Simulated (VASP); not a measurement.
# GdIn3 (Pm-3m) in VASP: a series of runs

GdIn3 is run at these levels: PBEsol+D3(BJ), LDA, PBEsol; tasks: single point.

Program: VASP 6.6.1. These are calculated values, not measurements. Logs are shortened: lines on timing, memory, paths and dates and some standing lists are left out, and cuts for length are marked.

### 1 The cell of the first run

The structure is cubic, space group Pm-3m (No. 221). The conventional cell has a = 4.509 Å, b = 4.509 Å, c = 4.509 Å, α = 90.00°, β = 90.00°, γ = 90.00°. Within 4.2 Å of Gd (site symmetry m-3m) lie 12 In at 3.19 Å. In (site symmetry 4/mmm) has 4 Gd at 3.19 Å and 8 In at 3.19 Å within 4.2 Å.

### 2 Single point, PBEsol+D3(BJ), collinear spin, ferromagnetic start

INCAR

```
ALGO = Normal
EDIFF = 1E-6
ENCUT = 520
GGA = PS
ISIF = 2
ISMEAR = -1
ISPIN = 2
IVDW = 12
LASPH = True
LCHARG = False
LMAXMIX = 6
LORBIT = 11
LREAL = False
LWAVE = False
MAGMOM = 7 0 0 0
NBANDS = 40
NELM = 150
PREC = Accurate
SIGMA = 0.01
```

KPOINTS

```
k-points
0
Gamma
  6 6 6
```

POSCAR

```
GdIn3
1.0
    4.5089825922      0.0000000000      0.0000000000
    0.0000000000      4.5089825922      0.0000000000
    0.0000000000      0.0000000000      4.5089825922
Gd In
1 3
Direct
    0.0000000000      0.0000000000      0.0000000000
    0.5000000000      0.0000000000      0.5000000000
    0.0000000000      0.5000000000      0.5000000000
    0.5000000000      0.5000000000      0.0000000000
```

Potentials or basis: VASP PAW PBE potentials, release 64 (Gd, In_d).

Run with:

```bash
$ cat potpaw_PBE.64/Gd/POTCAR potpaw_PBE.64/In_d/POTCAR > POTCAR
$ mpirun -np 1 vasp_std > vasp.out
```

OUTCAR:

```text
EDIFF = 1E-6
   ENCUT = 520
   GGA = PS
   ISIF = 2
   ISMEAR = -1
   ISPIN = 2
   IVDW = 12
   LASPH = True
   LORBIT = 11
   LREAL = False
   NELM = 150
   PREC = Accurate
 IVDW          = 12

 ion  position               nearest neighbor table
   1  0.000  0.000  0.000-   2 3.19   3 3.19   4 3.19   2 3.19   3 3.19   3 3.19   4 3.19   3 3.19
                             2 3.19   4 3.19   2 3.19   4 3.19
   2  0.500  0.000  0.500-   1 3.19   3 3.19   4 3.19   1 3.19   4 3.19   3 3.19   4 3.19   4 3.19
                             1 3.19   3 3.19   1 3.19   3 3.19
   3  0.000  0.500  0.500-   1 3.19   2 3.19   4 3.19   1 3.19   4 3.19   1 3.19   2 3.19   1 3.19
                             2 3.19   4 3.19   4 3.19   2 3.19
   4  0.500  0.500  0.000-   1 3.19   2 3.19   3 3.19   2 3.19   3 3.19   1 3.19   2 3.19   2 3.19
                             1 3.19   3 3.19   3 3.19   1 3.19

  LATTYP: Found a simple cubic cell.
 ALAT       =     4.5089825922

  Lattice vectors:

 A1 = (   4.5089825922,   0.0000000000,   0.0000000000)
 A2 = (   0.0000000000,   4.5089825922,   0.0000000000)
 A3 = (   0.0000000000,   0.0000000000,   4.5089825922)

Analysis of symmetry for initial positions (statically):
=====================================================================
 Subroutine PRICEL returns:
 Original cell was already a primitive cell.

 Routine SETGRP: Setting up the symmetry group for a
 simple cubic supercell.

 Subroutine GETGRP returns: Found 48 space group operations
 (whereof 48 operations were pure point group operations)
 out of a pool of 48 trial point group operations.

The static configuration has the point symmetry O_h .

Analysis of symmetry for dynamics (positions and initial velocities):
=====================================================================
 Subroutine PRICEL returns:
 Original cell was already a primitive cell.

 Routine SETGRP: Setting up the symmetry group for a
 simple cubic supercell.

 Subroutine GETGRP returns: Found 48 space group operations
 (whereof 48 operations were pure point group operations)
 out of a pool of 48 trial point group operations.

The dynamic configuration has the point symmetry O_h .

Analysis of structural, dynamic, and magnetic symmetry:
=====================================================================
 Subroutine PRICEL returns:
 Original cell was already a primitive cell.

 Routine SETGRP: Setting up the symmetry group for a
 simple cubic supercell.

 Subroutine GETGRP returns: Found 48 space group operations
 (whereof 48 operations were pure point group operations)
 out of a pool of 48 trial point group operations.

The overall configuration has the point symmetry O_h .

 Subroutine INISYM returns: Found 48 space group operations
 (whereof 48 operations are pure point group operations),
 and found     1 'primitive' translations

----------------------------------------------------------------------------------------

                                     Primitive cell

  volume of cell :      91.6718

  direct lattice vectors                    reciprocal lattice vectors
     4.508982592  0.000000000  0.000000000     0.221779521  0.000000000  0.000000000
     0.000000000  4.508982592  0.000000000     0.000000000  0.221779521  0.000000000
     0.000000000  0.000000000  4.508982592     0.000000000  0.000000000  0.221779521

  length of vectors
     4.508982592  4.508982592  4.508982592     0.221779521  0.221779521  0.221779521

  position of ions in fractional coordinates (direct lattice)
     0.000000000  0.000000000  0.000000000
     0.500000000  0.000000000  0.500000000
     0.000000000  0.500000000  0.500000000
     0.500000000  0.500000000  0.000000000

  ion indices of the primitive-cell ions
   primitive index   ion index
                 1           1
                 2           2
                 3           3
                 4           4

----------------------------------------------------------------------------------------

 KPOINTS: k-points

Automatic generation of k-mesh.
 Grid dimensions read from file:
 generate k-points for:    6    6    6

 Generating k-lattice:

  Cartesian coordinates                     Fractional coordinates (reciprocal lattice)
     0.036963254  0.000000000  0.000000000     0.166666667  0.000000000  0.000000000
     0.000000000  0.036963254  0.000000000     0.000000000  0.166666667  0.000000000
     0.000000000  0.000000000  0.036963254     0.000000000  0.000000000  0.166666667

  Length of vectors
     0.036963254  0.036963254  0.036963254

  Shift w.r.t. Gamma in fractional coordinates (k-lattice)
     0.000000000  0.000000000  0.000000000

 Subroutine IBZKPT returns following result:
 ===========================================

 Found     20 irreducible k-points:

 Following reciprocal coordinates:
            Coordinates               Weight
  0.000000  0.000000  0.000000      1.000000
  0.166667  0.000000  0.000000      6.000000
[... 62 lines left out ...]

 number of electron      57.0000037 magnetization       7.0291692

 Free energy of the ion-electron system (eV)
  ---------------------------------------------------
  ext. energy  EPLUGINS =         0.00000000
  ---------------------------------------------------
  free energy    TOTEN  =       -22.96042103 eV

  energy without entropy =      -22.95999303  energy(sigma->0) =      -22.96020703

 E-fermi :   7.8598     XC(G=0): -11.2810

 val. band max:        7.8402494102   @ k =   0.5000   0.1667   0.0000
 cond. band min:       7.8795135832   @ k =   0.5000   0.3333   0.0000
 fundamental gap:      0.0392641729
 Fermi energy:         7.8598376458

 spin component 1

 k-point     1 :       0.0000    0.0000    0.0000
  band No.  band energies     occupation
      1     -37.0436      1.00000
      2     -14.4989      1.00000
      3     -14.4989      1.00000
      4     -14.4989      1.00000
      5      -6.9414      1.00000
      6      -6.9311      1.00000
[... 32 lines left out ...]
     39      12.1263      0.00000
     40      12.1263      0.00000

 k-point     2 :       0.1667    0.0000    0.0000
  band No.  band energies     occupation
      1     -37.0433      1.00000
      2     -14.5169      1.00000
      3     -14.5004      1.00000
      4     -14.5004      1.00000
      5      -6.9208      1.00000
      6      -6.9055      1.00000
[... 763 lines left out ...]
     39      12.5765      0.00000
     40      15.5835      0.00000

 k-point    20 :       0.5000    0.5000    0.5000
  band No.  band energies     occupation
      1     -37.0405      1.00000
      2     -14.5400      1.00000
      3     -14.5400      1.00000
      4     -14.5400      1.00000
      5      -6.7946      1.00000
      6      -6.7909      1.00000
[... 32 lines left out ...]
     39      12.6957      0.00000
     40      17.1203      0.00000
 Fermi energy:         7.8598376458

 spin component 2

 k-point     1 :       0.0000    0.0000    0.0000
  band No.  band energies     occupation
      1     -33.9311      1.00000
      2     -12.2961      1.00000
      3     -12.2961      1.00000
      4     -12.2961      1.00000
      5      -6.9476      1.00000
      6      -6.9363      1.00000
[... 32 lines left out ...]
     39      12.3874      0.00000
     40      12.4454      0.00000

 k-point     2 :       0.1667    0.0000    0.0000
  band No.  band energies     occupation
      1     -33.9306      1.00000
      2     -12.3243      1.00000
      3     -12.2996      1.00000
      4     -12.2996      1.00000
      5      -6.9263      1.00000
      6      -6.9104      1.00000
[... 763 lines left out ...]
     39      13.4438      0.00000
     40      15.5888      0.00000

 k-point    20 :       0.5000    0.5000    0.5000
  band No.  band energies     occupation
      1     -33.9266      1.00000
      2     -12.3552      1.00000
      3     -12.3552      1.00000
      4     -12.3552      1.00000
      5      -6.7982      1.00000
      6      -6.7982      1.00000
[... 32 lines left out ...]
     39      13.6136      0.00000
     40      17.2760      0.00000

------------------------ aborting loop because EDIFF is reached ----------------------------------------

 Edisp (eV)   -1.92448

 E8    (eV) :    -1.4083

  FORCE on cell =-STRESS in cart. coord.  units (eV):
  Direction    XX          YY          ZZ          XY          YZ          ZX
  --------------------------------------------------------------------------------------
  -------------------------------------------------------------------------------------
  Total      -0.02160    -0.02160    -0.02160     0.00000     0.00000    -0.00000
  in kB      -0.37758    -0.37758    -0.37758     0.00000     0.00000    -0.00000
  external pressure =       -0.38 kB  Pullay stress =        0.00 kB

 VOLUME and BASIS-vectors are now :
 -----------------------------------------------------------------------------
  energy-cutoff  :      520.00
  volume of cell :       91.67
      direct lattice vectors                 reciprocal lattice vectors
     4.508982592  0.000000000  0.000000000     0.221779521  0.000000000  0.000000000
     0.000000000  4.508982592  0.000000000     0.000000000  0.221779521  0.000000000
     0.000000000  0.000000000  4.508982592     0.000000000  0.000000000  0.221779521

 POSITION                                       TOTAL-FORCE (eV/Angst)
 -----------------------------------------------------------------------------------
      0.00000      0.00000      0.00000         0.000000      0.000000      0.000000
      2.25449      0.00000      2.25449         0.000000      0.000000      0.000000
      0.00000      2.25449      2.25449         0.000000      0.000000      0.000000
      2.25449      2.25449      0.00000         0.000000      0.000000      0.000000
 -----------------------------------------------------------------------------------
    total drift:                                0.000000      0.000000      0.000000

  FREE ENERGIE OF THE ION-ELECTRON SYSTEM (eV)
  ---------------------------------------------------
  free  energy   TOTEN  =       -24.8849043063 eV

  energy  without entropy=      -24.8844763053  energy(sigma->0) =      -24.88469031

 total charge

# of ion       s       p       d       f       tot
--------------------------------------------------
    1        2.023   5.575   0.653   7.005  15.257
    2        0.925   0.720   9.851   0.000  11.496
    3        0.925   0.720   9.851   0.000  11.496
    4        0.925   0.720   9.851   0.000  11.496
--------------------------------------------------
tot          4.799   7.735  30.207   7.005  49.746

 magnetization (x)

# of ion       s       p       d       f       tot
--------------------------------------------------
    1       -0.003  -0.073   0.107   6.774   6.805
    2       -0.014  -0.003   0.001   0.000  -0.015
    3       -0.014  -0.003   0.001   0.000  -0.015
    4       -0.014  -0.003   0.001   0.000  -0.015
--------------------------------------------------
tot         -0.043  -0.081   0.110   6.774   6.759
```

It took 22 min on 1 thread of Intel Xeon 8259CL, shared host; peak memory 0.33 GiB.

Results:

* Free energy: -24.8849 eV
* Pressure: 0.0 GPa
* Band gap on the k mesh: zero (filled and empty bands overlap)
* Net moment: 7.03 μB per cell
* Site moments: Gd +6.80; In -0.01 μB
* Valence electrons inside the program's atomic spheres: Gd 15.26; In 11.50
* Dispersion energy per atom: -0.481 eV

Caveat: the PAW data sets were made with another functional, which shifts forces and pressure a little; spin-orbit coupling is left out, which moves the levels of the heavy elements; semilocal functionals describe open f shells poorly, which spoils levels, moments and volumes. The state reached can hang on the start; a lower one may exist.

### 3 Single point, LDA, collinear spin, ferromagnetic start

This run uses another cell than the first one, of 23.18 Å³/atom.

INCAR

```
PREC = Accurate
ENCUT = 520
EDIFF = 1E-6
ISMEAR = -1
SIGMA = 0.01
LREAL = False
LASPH = True
NELM = 150
ALGO = Normal
ISIF = 2
LWAVE = False
LCHARG = False
ISPIN = 2
MAGMOM = 7 0 0 0
LORBIT = 11
LMAXMIX = 6
GGA = CA
NBANDS = 40
```

KPOINTS

```
regular mesh
0
Gamma
  6 6 6
```

POSCAR

```
GdIn3
1.0
    4.5260004997      0.0000000000      0.0000000000
    0.0000000000      4.5260004997      0.0000000000
    0.0000000000      0.0000000000      4.5260004997
Gd In
1 3
Direct
    0.0000000000      0.0000000000      0.0000000000
    0.5000000000      0.0000000000      0.5000000000
    0.0000000000      0.5000000000      0.5000000000
    0.5000000000      0.5000000000      0.0000000000
```

Potentials or basis: VASP PAW PBE potentials, release 64 (Gd, In_d).

Run with:

```bash
$ cat potpaw_PBE.64/Gd/POTCAR potpaw_PBE.64/In_d/POTCAR > POTCAR
$ mpirun -np 1 vasp_std > vasp.out
```

It took 20 min on 1 thread of Intel Xeon 8259CL, shared host; peak memory 0.27 GiB.

The run converged. Its results:

| Property | Result |
| --- | --- |
| Free energy | -23.6071 eV |
| Pressure | 0.3 GPa |
| Band gap on the k mesh | zero (filled and empty bands overlap) |
| Net moment | 7.03 μB per cell |
| Site moments | Gd +6.78; In -0.01 μB |
| Valence electrons inside the program's atomic spheres | Gd 15.26; In 11.51 |

Levels at points of the mesh, in eV from the Fermi level:
Spin up:
```
           k point  band 29  band 30  band 31  band 32  band 33  band 34  band 35  band 36
(0.00, 0.00, 0.00)    -2.88    -1.38    -1.38    -1.38     2.18     2.18     2.18     3.12
(0.50, 0.00, 0.00)    -1.56    -1.56    -1.14    -1.12     1.85     1.88     1.88     2.22
(0.50, 0.50, 0.00)    -4.17    -3.81    -0.48    -0.48     1.35     2.11     2.57     2.66
(0.50, 0.50, 0.50)    -4.20    -3.61    -2.09    -2.09    -2.09     2.36     3.22     3.22
```
Spin down:
```csv
k point,band 21,band 22,band 23,band 24,band 25,band 26,band 27,band 28,band 29,band 30
"(0.00, 0.00, 0.00)",-2.75,-2.75,-1.42,-1.42,-1.42,0.42,0.42,0.42,0.60,0.75
"(0.50, 0.00, 0.00)",-6.97,-1.48,-1.36,-1.36,-0.84,0.38,0.38,0.51,0.59,0.62
"(0.50, 0.50, 0.00)",-5.28,-5.28,-3.61,-0.14,-0.14,0.45,0.45,0.46,0.58,0.58
"(0.50, 0.50, 0.50)",-4.97,-4.97,-3.87,-1.91,-1.91,-1.91,0.56,0.56,0.56,0.59
```

Caveat: the PAW data sets were made with another functional, which shifts forces and pressure a little; spin-orbit coupling is left out, which moves the levels of the heavy elements; semilocal functionals describe open f shells poorly, which spoils levels, moments and volumes. The state reached can hang on the start; a lower one may exist.

### 4 Single point, PBEsol, collinear spin, ferromagnetic start

This run uses another cell than the first one, of 24.05 Å³/atom.

Changes to INCAR since step 3:

```diff
@@ -16,3 +16,3 @@
 LMAXMIX = 6
-GGA = CA
+GGA = PS
 NBANDS = 40
```

KPOINTS is that of step 3.

POSCAR

```
GdIn3
1.0
    4.5820315915      0.0000000000      0.0000000000
    0.0000000000      4.5820315915      0.0000000000
    0.0000000000      0.0000000000      4.5820315915
Gd In
1 3
Direct
    0.0000000000      0.0000000000      0.0000000000
    0.5000000000      0.0000000000      0.5000000000
    0.0000000000      0.5000000000      0.5000000000
    0.5000000000      0.5000000000      0.0000000000
```

Run with:

```bash
$ cat potpaw_PBE.64/Gd/POTCAR potpaw_PBE.64/In_d/POTCAR > POTCAR
$ mpirun -np 1 vasp_std > vasp.out
```

Wall time 28 min (1 thread of Intel Xeon 8259CL, shared host); peak memory 0.34 GiB.

The run converged. Its results:

* Free energy: -23.0091 eV
* Pressure: 0.1 GPa
* Band gap on the k mesh: zero (filled and empty bands overlap)
* Net moment: 7.03 μB per cell
* Site moments: Gd +6.81; In -0.02 μB
* Valence electrons inside the program's atomic spheres: Gd 15.22; In 11.45

Levels at points of the mesh, in eV from the Fermi level:
Spin up:
```
           k point  band 29  band 30  band 31  band 32  band 33  band 34  band 35  band 36
(0.00, 0.00, 0.00)    -2.88    -1.39    -1.39    -1.39     2.03     2.03     2.03     2.86
(0.50, 0.00, 0.00)    -1.54    -1.54    -1.21    -1.15     1.72     1.73     1.73     2.08
(0.50, 0.50, 0.00)    -4.48    -3.78    -0.50    -0.50     1.28     2.02     2.39     2.54
(0.50, 0.50, 0.50)    -4.52    -3.59    -2.14    -2.14    -2.14     2.03     3.06     3.06
```
Spin down:
```
           k point  band 22  band 23  band 24  band 25  band 26  band 27  band 28  band 29
(0.00, 0.00, 0.00)    -2.77    -1.42    -1.42    -1.42     0.52     0.52     0.52     0.70
(0.50, 0.00, 0.00)    -1.52    -1.33    -1.33    -0.85     0.46     0.46     0.61     0.70
(0.50, 0.50, 0.00)    -5.26    -3.58    -0.14    -0.14     0.54     0.54     0.55     0.68
(0.50, 0.50, 0.50)    -4.92    -3.78    -1.97    -1.97    -1.97     0.65     0.65     0.65
```

Caveat: the PAW data sets were made with another functional, which shifts forces and pressure a little; spin-orbit coupling is left out, which moves the levels of the heavy elements; semilocal functionals describe open f shells poorly, which spoils levels, moments and volumes.

### 5 The runs side by side

| level | cell | gap on the mesh (eV) | pressure (GPa) | moment (μB) |
| --- | --- | --- | --- | --- |
| PBEsol+D3(BJ) | a = 4.509 Å, 4 atoms | none | 0.0 | 7.03 |
| LDA | a = 4.526 Å, 4 atoms | none | 0.3 | 7.03 |
| PBEsol | a = 4.582 Å, 4 atoms | none | 0.1 | 7.03 |

Alike in all rows: task single point; potentials or basis VASP PAW PBE potentials, release 64 (Gd, In_d); spin collinear, ferromagnetic start; k mesh 6 × 6 × 6; cutoff (eV) 520; smearing fermi-dirac 0.01 eV.

Caveats: the PAW data sets were made with another functional, which shifts forces and pressure a little; spin-orbit coupling is left out, which moves the levels of the heavy elements; semilocal functionals describe open f shells poorly, which spoils levels, moments and volumes.

Total energies depend on the potentials used, so only differences within one code and one set of settings carry meaning.

The gap in the log of VASP goes by the Fermi energy; the results here count the filled bands.